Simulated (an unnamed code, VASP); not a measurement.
# GaSb in two plane-wave programs, part 2 of 4

One calculation is typed for both programs; each brings its own data sets. How far apart do they land? The structure shown is the end of the unnamed-code relaxation below.

VASP 6.6.1 and the unnamed code.

So far: The starting structure; the unnamed code: relaxation, r2SCAN.

**3. VASP: single point, r2SCAN, pair 1**

Level of this step: r2SCAN; plane waves and PAW (Ga_d, Sb) (VASP).

The same cell, functional, mesh and smearing now go to VASP, with its own data sets.

Lines of VASP's logs that name or quote its potential files are left out.

Input file INCAR:

```
SYSTEM = GaSb
PREC = Accurate
ENCUT = 550
EDIFF = 1E-06
NELM = 120
ISMEAR = 0
SIGMA = 0.02
LREAL = .FALSE.
ALGO = Normal
METAGGA = R2SCAN
LASPH = .TRUE.
NBANDS = 15
LORBIT = 11
LWAVE = .FALSE.
LCHARG = .FALSE.
ISIF = 2
ISYM = 2
GGA_COMPAT = .FALSE.
EFERMI = MIDGAP
LMIXTAU = .TRUE.
KPAR = 2
```

Input file POSCAR:

```
GaSb
1.0
   -0.0001131494      2.9828640432      2.9828640432
    2.9828640432     -0.0001131494      2.9828640432
    2.9828640432      2.9828640432     -0.0001131494
Ga Sb
1 1
Direct
    0.0000021558      0.0000021558      0.0000021558
    0.7500021558      0.7500021558      0.7500021558
```

Input file KPOINTS:

```
Points of the shifted mesh
1728
Reciprocal
 0.0416666667  0.0416666667  0.0416666667 1
 0.0416666667  0.0416666667  0.1250000000 1
 0.0416666667  0.0416666667  0.2083333333 1
 0.0416666667  0.0416666667  0.2916666667 1
 0.0416666667  0.0416666667  0.3750000000 1
 0.0416666667  0.0416666667  0.4583333333 1
 0.0416666667  0.0416666667  0.5416666667 1
 0.0416666667  0.0416666667  0.6250000000 1
 0.0416666667  0.0416666667  0.7083333333 1
 0.0416666667  0.0416666667  0.7916666667 1
 0.0416666667  0.0416666667  0.8750000000 1
 0.0416666667  0.0416666667  0.9583333333 1
 0.0416666667  0.1250000000  0.0416666667 1
 0.0416666667  0.1250000000  0.1250000000 1
 0.0416666667  0.1250000000  0.2083333333 1
 0.0416666667  0.1250000000  0.2916666667 1
 0.0416666667  0.1250000000  0.3750000000 1
 0.0416666667  0.1250000000  0.4583333333 1
 0.0416666667  0.1250000000  0.5416666667 1
 0.0416666667  0.1250000000  0.6250000000 1
 0.0416666667  0.1250000000  0.7083333333 1
 0.0416666667  0.1250000000  0.7916666667 1
 0.0416666667  0.1250000000  0.8750000000 1
 0.0416666667  0.1250000000  0.9583333333 1
 0.0416666667  0.2083333333  0.0416666667 1
 0.0416666667  0.2083333333  0.1250000000 1
 0.0416666667  0.2083333333  0.2083333333 1
 0.0416666667  0.2083333333  0.2916666667 1
 0.0416666667  0.2083333333  0.3750000000 1
 0.0416666667  0.2083333333  0.4583333333 1
 0.0416666667  0.2083333333  0.5416666667 1
 0.0416666667  0.2083333333  0.6250000000 1
 0.0416666667  0.2083333333  0.7083333333 1
 0.0416666667  0.2083333333  0.7916666667 1
 0.0416666667  0.2083333333  0.8750000000 1
 0.0416666667  0.2083333333  0.9583333333 1
 0.0416666667  0.2916666667  0.0416666667 1
 0.0416666667  0.2916666667  0.1250000000 1
 0.0416666667  0.2916666667  0.2083333333 1
 0.0416666667  0.2916666667  0.2916666667 1
 0.0416666667  0.2916666667  0.3750000000 1
 0.0416666667  0.2916666667  0.4583333333 1
 0.0416666667  0.2916666667  0.5416666667 1
 0.0416666667  0.2916666667  0.6250000000 1
 0.0416666667  0.2916666667  0.7083333333 1
 0.0416666667  0.2916666667  0.7916666667 1
 0.0416666667  0.2916666667  0.8750000000 1
 0.0416666667  0.2916666667  0.9583333333 1
 0.0416666667  0.3750000000  0.0416666667 1
 0.0416666667  0.3750000000  0.1250000000 1
 0.0416666667  0.3750000000  0.2083333333 1
 0.0416666667  0.3750000000  0.2916666667 1
 0.0416666667  0.3750000000  0.3750000000 1
 0.0416666667  0.3750000000  0.4583333333 1
 0.0416666667  0.3750000000  0.5416666667 1
 0.0416666667  0.3750000000  0.6250000000 1
 0.0416666667  0.3750000000  0.7083333333 1
 0.0416666667  0.3750000000  0.7916666667 1
 0.0416666667  0.3750000000  0.8750000000 1
 0.0416666667  0.3750000000  0.9583333333 1
 0.0416666667  0.4583333333  0.0416666667 1
 0.0416666667  0.4583333333  0.1250000000 1
 0.0416666667  0.4583333333  0.2083333333 1
 0.0416666667  0.4583333333  0.2916666667 1
 0.0416666667  0.4583333333  0.3750000000 1
 0.0416666667  0.4583333333  0.4583333333 1
 0.0416666667  0.4583333333  0.5416666667 1
 0.0416666667  0.4583333333  0.6250000000 1
 0.0416666667  0.4583333333  0.7083333333 1
 0.0416666667  0.4583333333  0.7916666667 1
 0.0416666667  0.4583333333  0.8750000000 1
 0.0416666667  0.4583333333  0.9583333333 1
 0.0416666667  0.5416666667  0.0416666667 1
 0.0416666667  0.5416666667  0.1250000000 1
 0.0416666667  0.5416666667  0.2083333333 1
 0.0416666667  0.5416666667  0.2916666667 1
 0.0416666667  0.5416666667  0.3750000000 1
 0.0416666667  0.5416666667  0.4583333333 1
 0.0416666667  0.5416666667  0.5416666667 1
 0.0416666667  0.5416666667  0.6250000000 1
 0.0416666667  0.5416666667  0.7083333333 1
 0.0416666667  0.5416666667  0.7916666667 1
 0.0416666667  0.5416666667  0.8750000000 1
 0.0416666667  0.5416666667  0.9583333333 1
 0.0416666667  0.6250000000  0.0416666667 1
 0.0416666667  0.6250000000  0.1250000000 1
 0.0416666667  0.6250000000  0.2083333333 1
 0.0416666667  0.6250000000  0.2916666667 1
 0.0416666667  0.6250000000  0.3750000000 1
 0.0416666667  0.6250000000  0.4583333333 1
 0.0416666667  0.6250000000  0.5416666667 1
 0.0416666667  0.6250000000  0.6250000000 1
 0.0416666667  0.6250000000  0.7083333333 1
 0.0416666667  0.6250000000  0.7916666667 1
 0.0416666667  0.6250000000  0.8750000000 1
 0.0416666667  0.6250000000  0.9583333333 1
 0.0416666667  0.7083333333  0.0416666667 1
 0.0416666667  0.7083333333  0.1250000000 1
 0.0416666667  0.7083333333  0.2083333333 1
 0.0416666667  0.7083333333  0.2916666667 1
 0.0416666667  0.7083333333  0.3750000000 1
 0.0416666667  0.7083333333  0.4583333333 1
 0.0416666667  0.7083333333  0.5416666667 1
 0.0416666667  0.7083333333  0.6250000000 1
 0.0416666667  0.7083333333  0.7083333333 1
 0.0416666667  0.7083333333  0.7916666667 1
 0.0416666667  0.7083333333  0.8750000000 1
 0.0416666667  0.7083333333  0.9583333333 1
 0.0416666667  0.7916666667  0.0416666667 1
 0.0416666667  0.7916666667  0.1250000000 1
 0.0416666667  0.7916666667  0.2083333333 1
 0.0416666667  0.7916666667  0.2916666667 1
[... 1390 lines left out ...]
 0.8750000000  0.4583333333  0.1250000000 1
 0.8750000000  0.4583333333  0.2083333333 1
 0.8750000000  0.4583333333  0.2916666667 1
 0.8750000000  0.4583333333  0.3750000000 1
 0.8750000000  0.4583333333  0.4583333333 1
 0.8750000000  0.4583333333  0.5416666667 1
 0.8750000000  0.4583333333  0.6250000000 1
 0.8750000000  0.4583333333  0.7083333333 1
 0.8750000000  0.4583333333  0.7916666667 1
 0.8750000000  0.4583333333  0.8750000000 1
 0.8750000000  0.4583333333  0.9583333333 1
 0.8750000000  0.5416666667  0.0416666667 1
 0.8750000000  0.5416666667  0.1250000000 1
 0.8750000000  0.5416666667  0.2083333333 1
 0.8750000000  0.5416666667  0.2916666667 1
 0.8750000000  0.5416666667  0.3750000000 1
 0.8750000000  0.5416666667  0.4583333333 1
 0.8750000000  0.5416666667  0.5416666667 1
 0.8750000000  0.5416666667  0.6250000000 1
 0.8750000000  0.5416666667  0.7083333333 1
 0.8750000000  0.5416666667  0.7916666667 1
 0.8750000000  0.5416666667  0.8750000000 1
 0.8750000000  0.5416666667  0.9583333333 1
 0.8750000000  0.6250000000  0.0416666667 1
 0.8750000000  0.6250000000  0.1250000000 1
 0.8750000000  0.6250000000  0.2083333333 1
 0.8750000000  0.6250000000  0.2916666667 1
 0.8750000000  0.6250000000  0.3750000000 1
 0.8750000000  0.6250000000  0.4583333333 1
 0.8750000000  0.6250000000  0.5416666667 1
 0.8750000000  0.6250000000  0.6250000000 1
 0.8750000000  0.6250000000  0.7083333333 1
 0.8750000000  0.6250000000  0.7916666667 1
 0.8750000000  0.6250000000  0.8750000000 1
 0.8750000000  0.6250000000  0.9583333333 1
 0.8750000000  0.7083333333  0.0416666667 1
 0.8750000000  0.7083333333  0.1250000000 1
 0.8750000000  0.7083333333  0.2083333333 1
 0.8750000000  0.7083333333  0.2916666667 1
 0.8750000000  0.7083333333  0.3750000000 1
 0.8750000000  0.7083333333  0.4583333333 1
 0.8750000000  0.7083333333  0.5416666667 1
 0.8750000000  0.7083333333  0.6250000000 1
 0.8750000000  0.7083333333  0.7083333333 1
 0.8750000000  0.7083333333  0.7916666667 1
 0.8750000000  0.7083333333  0.8750000000 1
 0.8750000000  0.7083333333  0.9583333333 1
 0.8750000000  0.7916666667  0.0416666667 1
 0.8750000000  0.7916666667  0.1250000000 1
 0.8750000000  0.7916666667  0.2083333333 1
 0.8750000000  0.7916666667  0.2916666667 1
 0.8750000000  0.7916666667  0.3750000000 1
 0.8750000000  0.7916666667  0.4583333333 1
 0.8750000000  0.7916666667  0.5416666667 1
 0.8750000000  0.7916666667  0.6250000000 1
 0.8750000000  0.7916666667  0.7083333333 1
 0.8750000000  0.7916666667  0.7916666667 1
 0.8750000000  0.7916666667  0.8750000000 1
 0.8750000000  0.7916666667  0.9583333333 1
 0.8750000000  0.8750000000  0.0416666667 1
 0.8750000000  0.8750000000  0.1250000000 1
 0.8750000000  0.8750000000  0.2083333333 1
 0.8750000000  0.8750000000  0.2916666667 1
 0.8750000000  0.8750000000  0.3750000000 1
 0.8750000000  0.8750000000  0.4583333333 1
 0.8750000000  0.8750000000  0.5416666667 1
 0.8750000000  0.8750000000  0.6250000000 1
 0.8750000000  0.8750000000  0.7083333333 1
 0.8750000000  0.8750000000  0.7916666667 1
 0.8750000000  0.8750000000  0.8750000000 1
 0.8750000000  0.8750000000  0.9583333333 1
 0.8750000000  0.9583333333  0.0416666667 1
 0.8750000000  0.9583333333  0.1250000000 1
 0.8750000000  0.9583333333  0.2083333333 1
 0.8750000000  0.9583333333  0.2916666667 1
 0.8750000000  0.9583333333  0.3750000000 1
 0.8750000000  0.9583333333  0.4583333333 1
 0.8750000000  0.9583333333  0.5416666667 1
 0.8750000000  0.9583333333  0.6250000000 1
 0.8750000000  0.9583333333  0.7083333333 1
 0.8750000000  0.9583333333  0.7916666667 1
 0.8750000000  0.9583333333  0.8750000000 1
 0.8750000000  0.9583333333  0.9583333333 1
 0.9583333333  0.0416666667  0.0416666667 1
 0.9583333333  0.0416666667  0.1250000000 1
 0.9583333333  0.0416666667  0.2083333333 1
 0.9583333333  0.0416666667  0.2916666667 1
 0.9583333333  0.0416666667  0.3750000000 1
 0.9583333333  0.0416666667  0.4583333333 1
 0.9583333333  0.0416666667  0.5416666667 1
 0.9583333333  0.0416666667  0.6250000000 1
 0.9583333333  0.0416666667  0.7083333333 1
 0.9583333333  0.0416666667  0.7916666667 1
 0.9583333333  0.0416666667  0.8750000000 1
 0.9583333333  0.0416666667  0.9583333333 1
 0.9583333333  0.1250000000  0.0416666667 1
 0.9583333333  0.1250000000  0.1250000000 1
 0.9583333333  0.1250000000  0.2083333333 1
 0.9583333333  0.1250000000  0.2916666667 1
 0.9583333333  0.1250000000  0.3750000000 1
 0.9583333333  0.1250000000  0.4583333333 1
 0.9583333333  0.1250000000  0.5416666667 1
 0.9583333333  0.1250000000  0.6250000000 1
 0.9583333333  0.1250000000  0.7083333333 1
 0.9583333333  0.1250000000  0.7916666667 1
 0.9583333333  0.1250000000  0.8750000000 1
 0.9583333333  0.1250000000  0.9583333333 1
 0.9583333333  0.2083333333  0.0416666667 1
 0.9583333333  0.2083333333  0.1250000000 1
 0.9583333333  0.2083333333  0.2083333333 1
 0.9583333333  0.2083333333  0.2916666667 1
 0.9583333333  0.2083333333  0.3750000000 1
 0.9583333333  0.2083333333  0.4583333333 1
 0.9583333333  0.2083333333  0.5416666667 1
 0.9583333333  0.2083333333  0.6250000000 1
 0.9583333333  0.2083333333  0.7083333333 1
 0.9583333333  0.2083333333  0.7916666667 1
 0.9583333333  0.2083333333  0.8750000000 1
 0.9583333333  0.2083333333  0.9583333333 1
 0.9583333333  0.2916666667  0.0416666667 1
 0.9583333333  0.2916666667  0.1250000000 1
 0.9583333333  0.2916666667  0.2083333333 1
 0.9583333333  0.2916666667  0.2916666667 1
 0.9583333333  0.2916666667  0.3750000000 1
 0.9583333333  0.2916666667  0.4583333333 1
 0.9583333333  0.2916666667  0.5416666667 1
 0.9583333333  0.2916666667  0.6250000000 1
 0.9583333333  0.2916666667  0.7083333333 1
 0.9583333333  0.2916666667  0.7916666667 1
 0.9583333333  0.2916666667  0.8750000000 1
 0.9583333333  0.2916666667  0.9583333333 1
 0.9583333333  0.3750000000  0.0416666667 1
 0.9583333333  0.3750000000  0.1250000000 1
 0.9583333333  0.3750000000  0.2083333333 1
 0.9583333333  0.3750000000  0.2916666667 1
 0.9583333333  0.3750000000  0.3750000000 1
 0.9583333333  0.3750000000  0.4583333333 1
 0.9583333333  0.3750000000  0.5416666667 1
 0.9583333333  0.3750000000  0.6250000000 1
 0.9583333333  0.3750000000  0.7083333333 1
 0.9583333333  0.3750000000  0.7916666667 1
 0.9583333333  0.3750000000  0.8750000000 1
 0.9583333333  0.3750000000  0.9583333333 1
 0.9583333333  0.4583333333  0.0416666667 1
 0.9583333333  0.4583333333  0.1250000000 1
 0.9583333333  0.4583333333  0.2083333333 1
 0.9583333333  0.4583333333  0.2916666667 1
 0.9583333333  0.4583333333  0.3750000000 1
 0.9583333333  0.4583333333  0.4583333333 1
 0.9583333333  0.4583333333  0.5416666667 1
 0.9583333333  0.4583333333  0.6250000000 1
 0.9583333333  0.4583333333  0.7083333333 1
 0.9583333333  0.4583333333  0.7916666667 1
 0.9583333333  0.4583333333  0.8750000000 1
 0.9583333333  0.4583333333  0.9583333333 1
 0.9583333333  0.5416666667  0.0416666667 1
 0.9583333333  0.5416666667  0.1250000000 1
 0.9583333333  0.5416666667  0.2083333333 1
 0.9583333333  0.5416666667  0.2916666667 1
 0.9583333333  0.5416666667  0.3750000000 1
 0.9583333333  0.5416666667  0.4583333333 1
 0.9583333333  0.5416666667  0.5416666667 1
 0.9583333333  0.5416666667  0.6250000000 1
 0.9583333333  0.5416666667  0.7083333333 1
 0.9583333333  0.5416666667  0.7916666667 1
 0.9583333333  0.5416666667  0.8750000000 1
 0.9583333333  0.5416666667  0.9583333333 1
 0.9583333333  0.6250000000  0.0416666667 1
 0.9583333333  0.6250000000  0.1250000000 1
 0.9583333333  0.6250000000  0.2083333333 1
 0.9583333333  0.6250000000  0.2916666667 1
 0.9583333333  0.6250000000  0.3750000000 1
 0.9583333333  0.6250000000  0.4583333333 1
 0.9583333333  0.6250000000  0.5416666667 1
 0.9583333333  0.6250000000  0.6250000000 1
 0.9583333333  0.6250000000  0.7083333333 1
 0.9583333333  0.6250000000  0.7916666667 1
 0.9583333333  0.6250000000  0.8750000000 1
 0.9583333333  0.6250000000  0.9583333333 1
 0.9583333333  0.7083333333  0.0416666667 1
 0.9583333333  0.7083333333  0.1250000000 1
 0.9583333333  0.7083333333  0.2083333333 1
 0.9583333333  0.7083333333  0.2916666667 1
 0.9583333333  0.7083333333  0.3750000000 1
 0.9583333333  0.7083333333  0.4583333333 1
 0.9583333333  0.7083333333  0.5416666667 1
 0.9583333333  0.7083333333  0.6250000000 1
 0.9583333333  0.7083333333  0.7083333333 1
 0.9583333333  0.7083333333  0.7916666667 1
 0.9583333333  0.7083333333  0.8750000000 1
 0.9583333333  0.7083333333  0.9583333333 1
 0.9583333333  0.7916666667  0.0416666667 1
 0.9583333333  0.7916666667  0.1250000000 1
 0.9583333333  0.7916666667  0.2083333333 1
 0.9583333333  0.7916666667  0.2916666667 1
 0.9583333333  0.7916666667  0.3750000000 1
 0.9583333333  0.7916666667  0.4583333333 1
 0.9583333333  0.7916666667  0.5416666667 1
 0.9583333333  0.7916666667  0.6250000000 1
 0.9583333333  0.7916666667  0.7083333333 1
 0.9583333333  0.7916666667  0.7916666667 1
 0.9583333333  0.7916666667  0.8750000000 1
 0.9583333333  0.7916666667  0.9583333333 1
 0.9583333333  0.8750000000  0.0416666667 1
 0.9583333333  0.8750000000  0.1250000000 1
 0.9583333333  0.8750000000  0.2083333333 1
 0.9583333333  0.8750000000  0.2916666667 1
 0.9583333333  0.8750000000  0.3750000000 1
 0.9583333333  0.8750000000  0.4583333333 1
 0.9583333333  0.8750000000  0.5416666667 1
 0.9583333333  0.8750000000  0.6250000000 1
 0.9583333333  0.8750000000  0.7083333333 1
 0.9583333333  0.8750000000  0.7916666667 1
 0.9583333333  0.8750000000  0.8750000000 1
 0.9583333333  0.8750000000  0.9583333333 1
 0.9583333333  0.9583333333  0.0416666667 1
 0.9583333333  0.9583333333  0.1250000000 1
 0.9583333333  0.9583333333  0.2083333333 1
 0.9583333333  0.9583333333  0.2916666667 1
 0.9583333333  0.9583333333  0.3750000000 1
 0.9583333333  0.9583333333  0.4583333333 1
 0.9583333333  0.9583333333  0.5416666667 1
 0.9583333333  0.9583333333  0.6250000000 1
 0.9583333333  0.9583333333  0.7083333333 1
 0.9583333333  0.9583333333  0.7916666667 1
 0.9583333333  0.9583333333  0.8750000000 1
 0.9583333333  0.9583333333  0.9583333333 1
```

Potentials, in the order of the species: Ga_d and Sb (PBE family, release 64).

Launch:

```bash
mpirun -np 2 vasp_std
```

The program printed:

```text
[banner, memory and clock lines left out]
running    2 mpi-ranks, on    1 nodes
 distrk:  each k-point on    1 cores,    2 groups
 distr:  one band on    1 cores,    1 groups

 POSCAR found type information on POSCAR GaSb
 POSCAR found :  2 types and       2 ions
|                                                                             |
|               ----> ADVICE to this user running VASP <----                  |
|                                                                             |
|     You enforced a specific xc type in the INCAR file but a different       |
|     [... a line on the potential file left out ...]
|     I HOPE YOU KNOW WHAT YOU ARE DOING!                                     |
|                                                                             |

 LDA part: xc-table for (None), standard interpolation
 POSCAR, INCAR and KPOINTS ok, starting setup
 FFT: planning ... GRIDC
 FFT: planning ... GRID_SOFT
 FFT: planning ... GRID
 WAVECAR not read
 entering main loop
       N       E                     dE             d eps       ncg     rms          rms(c)
DAV:   1     0.546002944788E+02    0.54600E+02   -0.92603E+03 52592   0.162E+03
DAV:   2    -0.326534401254E+02   -0.87254E+02   -0.84067E+02 60128   0.328E+02
DAV:   3    -0.392092072302E+02   -0.65558E+01   -0.65374E+01 61703   0.718E+01
DAV:   4    -0.393235059264E+02   -0.11430E+00   -0.11428E+00 63980   0.106E+01
DAV:   5    -0.393260343291E+02   -0.25284E-02   -0.25284E-02 66372   0.139E+00    0.318E+00
DAV:   6    -0.374961986348E+02    0.18298E+01   -0.37383E-01 56600   0.101E+01    0.221E+00
DAV:   7    -0.376865545406E+02   -0.19036E+00   -0.33620E-01 58917   0.740E+00    0.669E-01
DAV:   8    -0.375117028904E+02    0.17485E+00   -0.20148E-01 52302   0.507E+00    0.234E-01
DAV:   9    -0.375303022316E+02   -0.18599E-01   -0.13658E-02 61899   0.100E+00    0.273E-01
DAV:  10    -0.375316654083E+02   -0.13632E-02   -0.14577E-03 65792   0.377E-01    0.140E-01
DAV:  11    -0.375306959149E+02    0.96949E-03   -0.46244E-03 59540   0.515E-01    0.367E-02
DAV:  12    -0.375298784705E+02    0.81744E-03   -0.71385E-04 56936   0.246E-01    0.318E-02
DAV:  13    -0.375326272568E+02   -0.27488E-02   -0.13751E-03 52974   0.283E-01    0.331E-02
DAV:  14    -0.375324280757E+02    0.19918E-03   -0.32968E-04 66939   0.161E-01    0.185E-02
DAV:  15    -0.375325042090E+02   -0.76133E-04   -0.46488E-05 54528   0.971E-02    0.288E-03
DAV:  16    -0.375326771674E+02   -0.17296E-03   -0.12951E-04 55669   0.847E-02    0.250E-03
DAV:  17    -0.375326780693E+02   -0.90191E-06   -0.28512E-06 67303   0.200E-02
   1 F= -.37532678E+02 E0= -.37532678E+02  d E =0.000000E+00
```

[end of part 2 of 4]

[Lines on the potential files, build, host, timing and source positions are cut from VASP's logs without a mark.]

[Logs are printed without paths, hosts, clocks, repeated set-up lines and the standing remarks that a program may print on its own settings, such as how far it seeks lower states.]

[Hosts, paths, dates, database ids (printed as entryN), source tags and the programs' standing remarks are cut or masked in the printed files.]

[VASP runs that did not converge can be left out without a line of their own.]
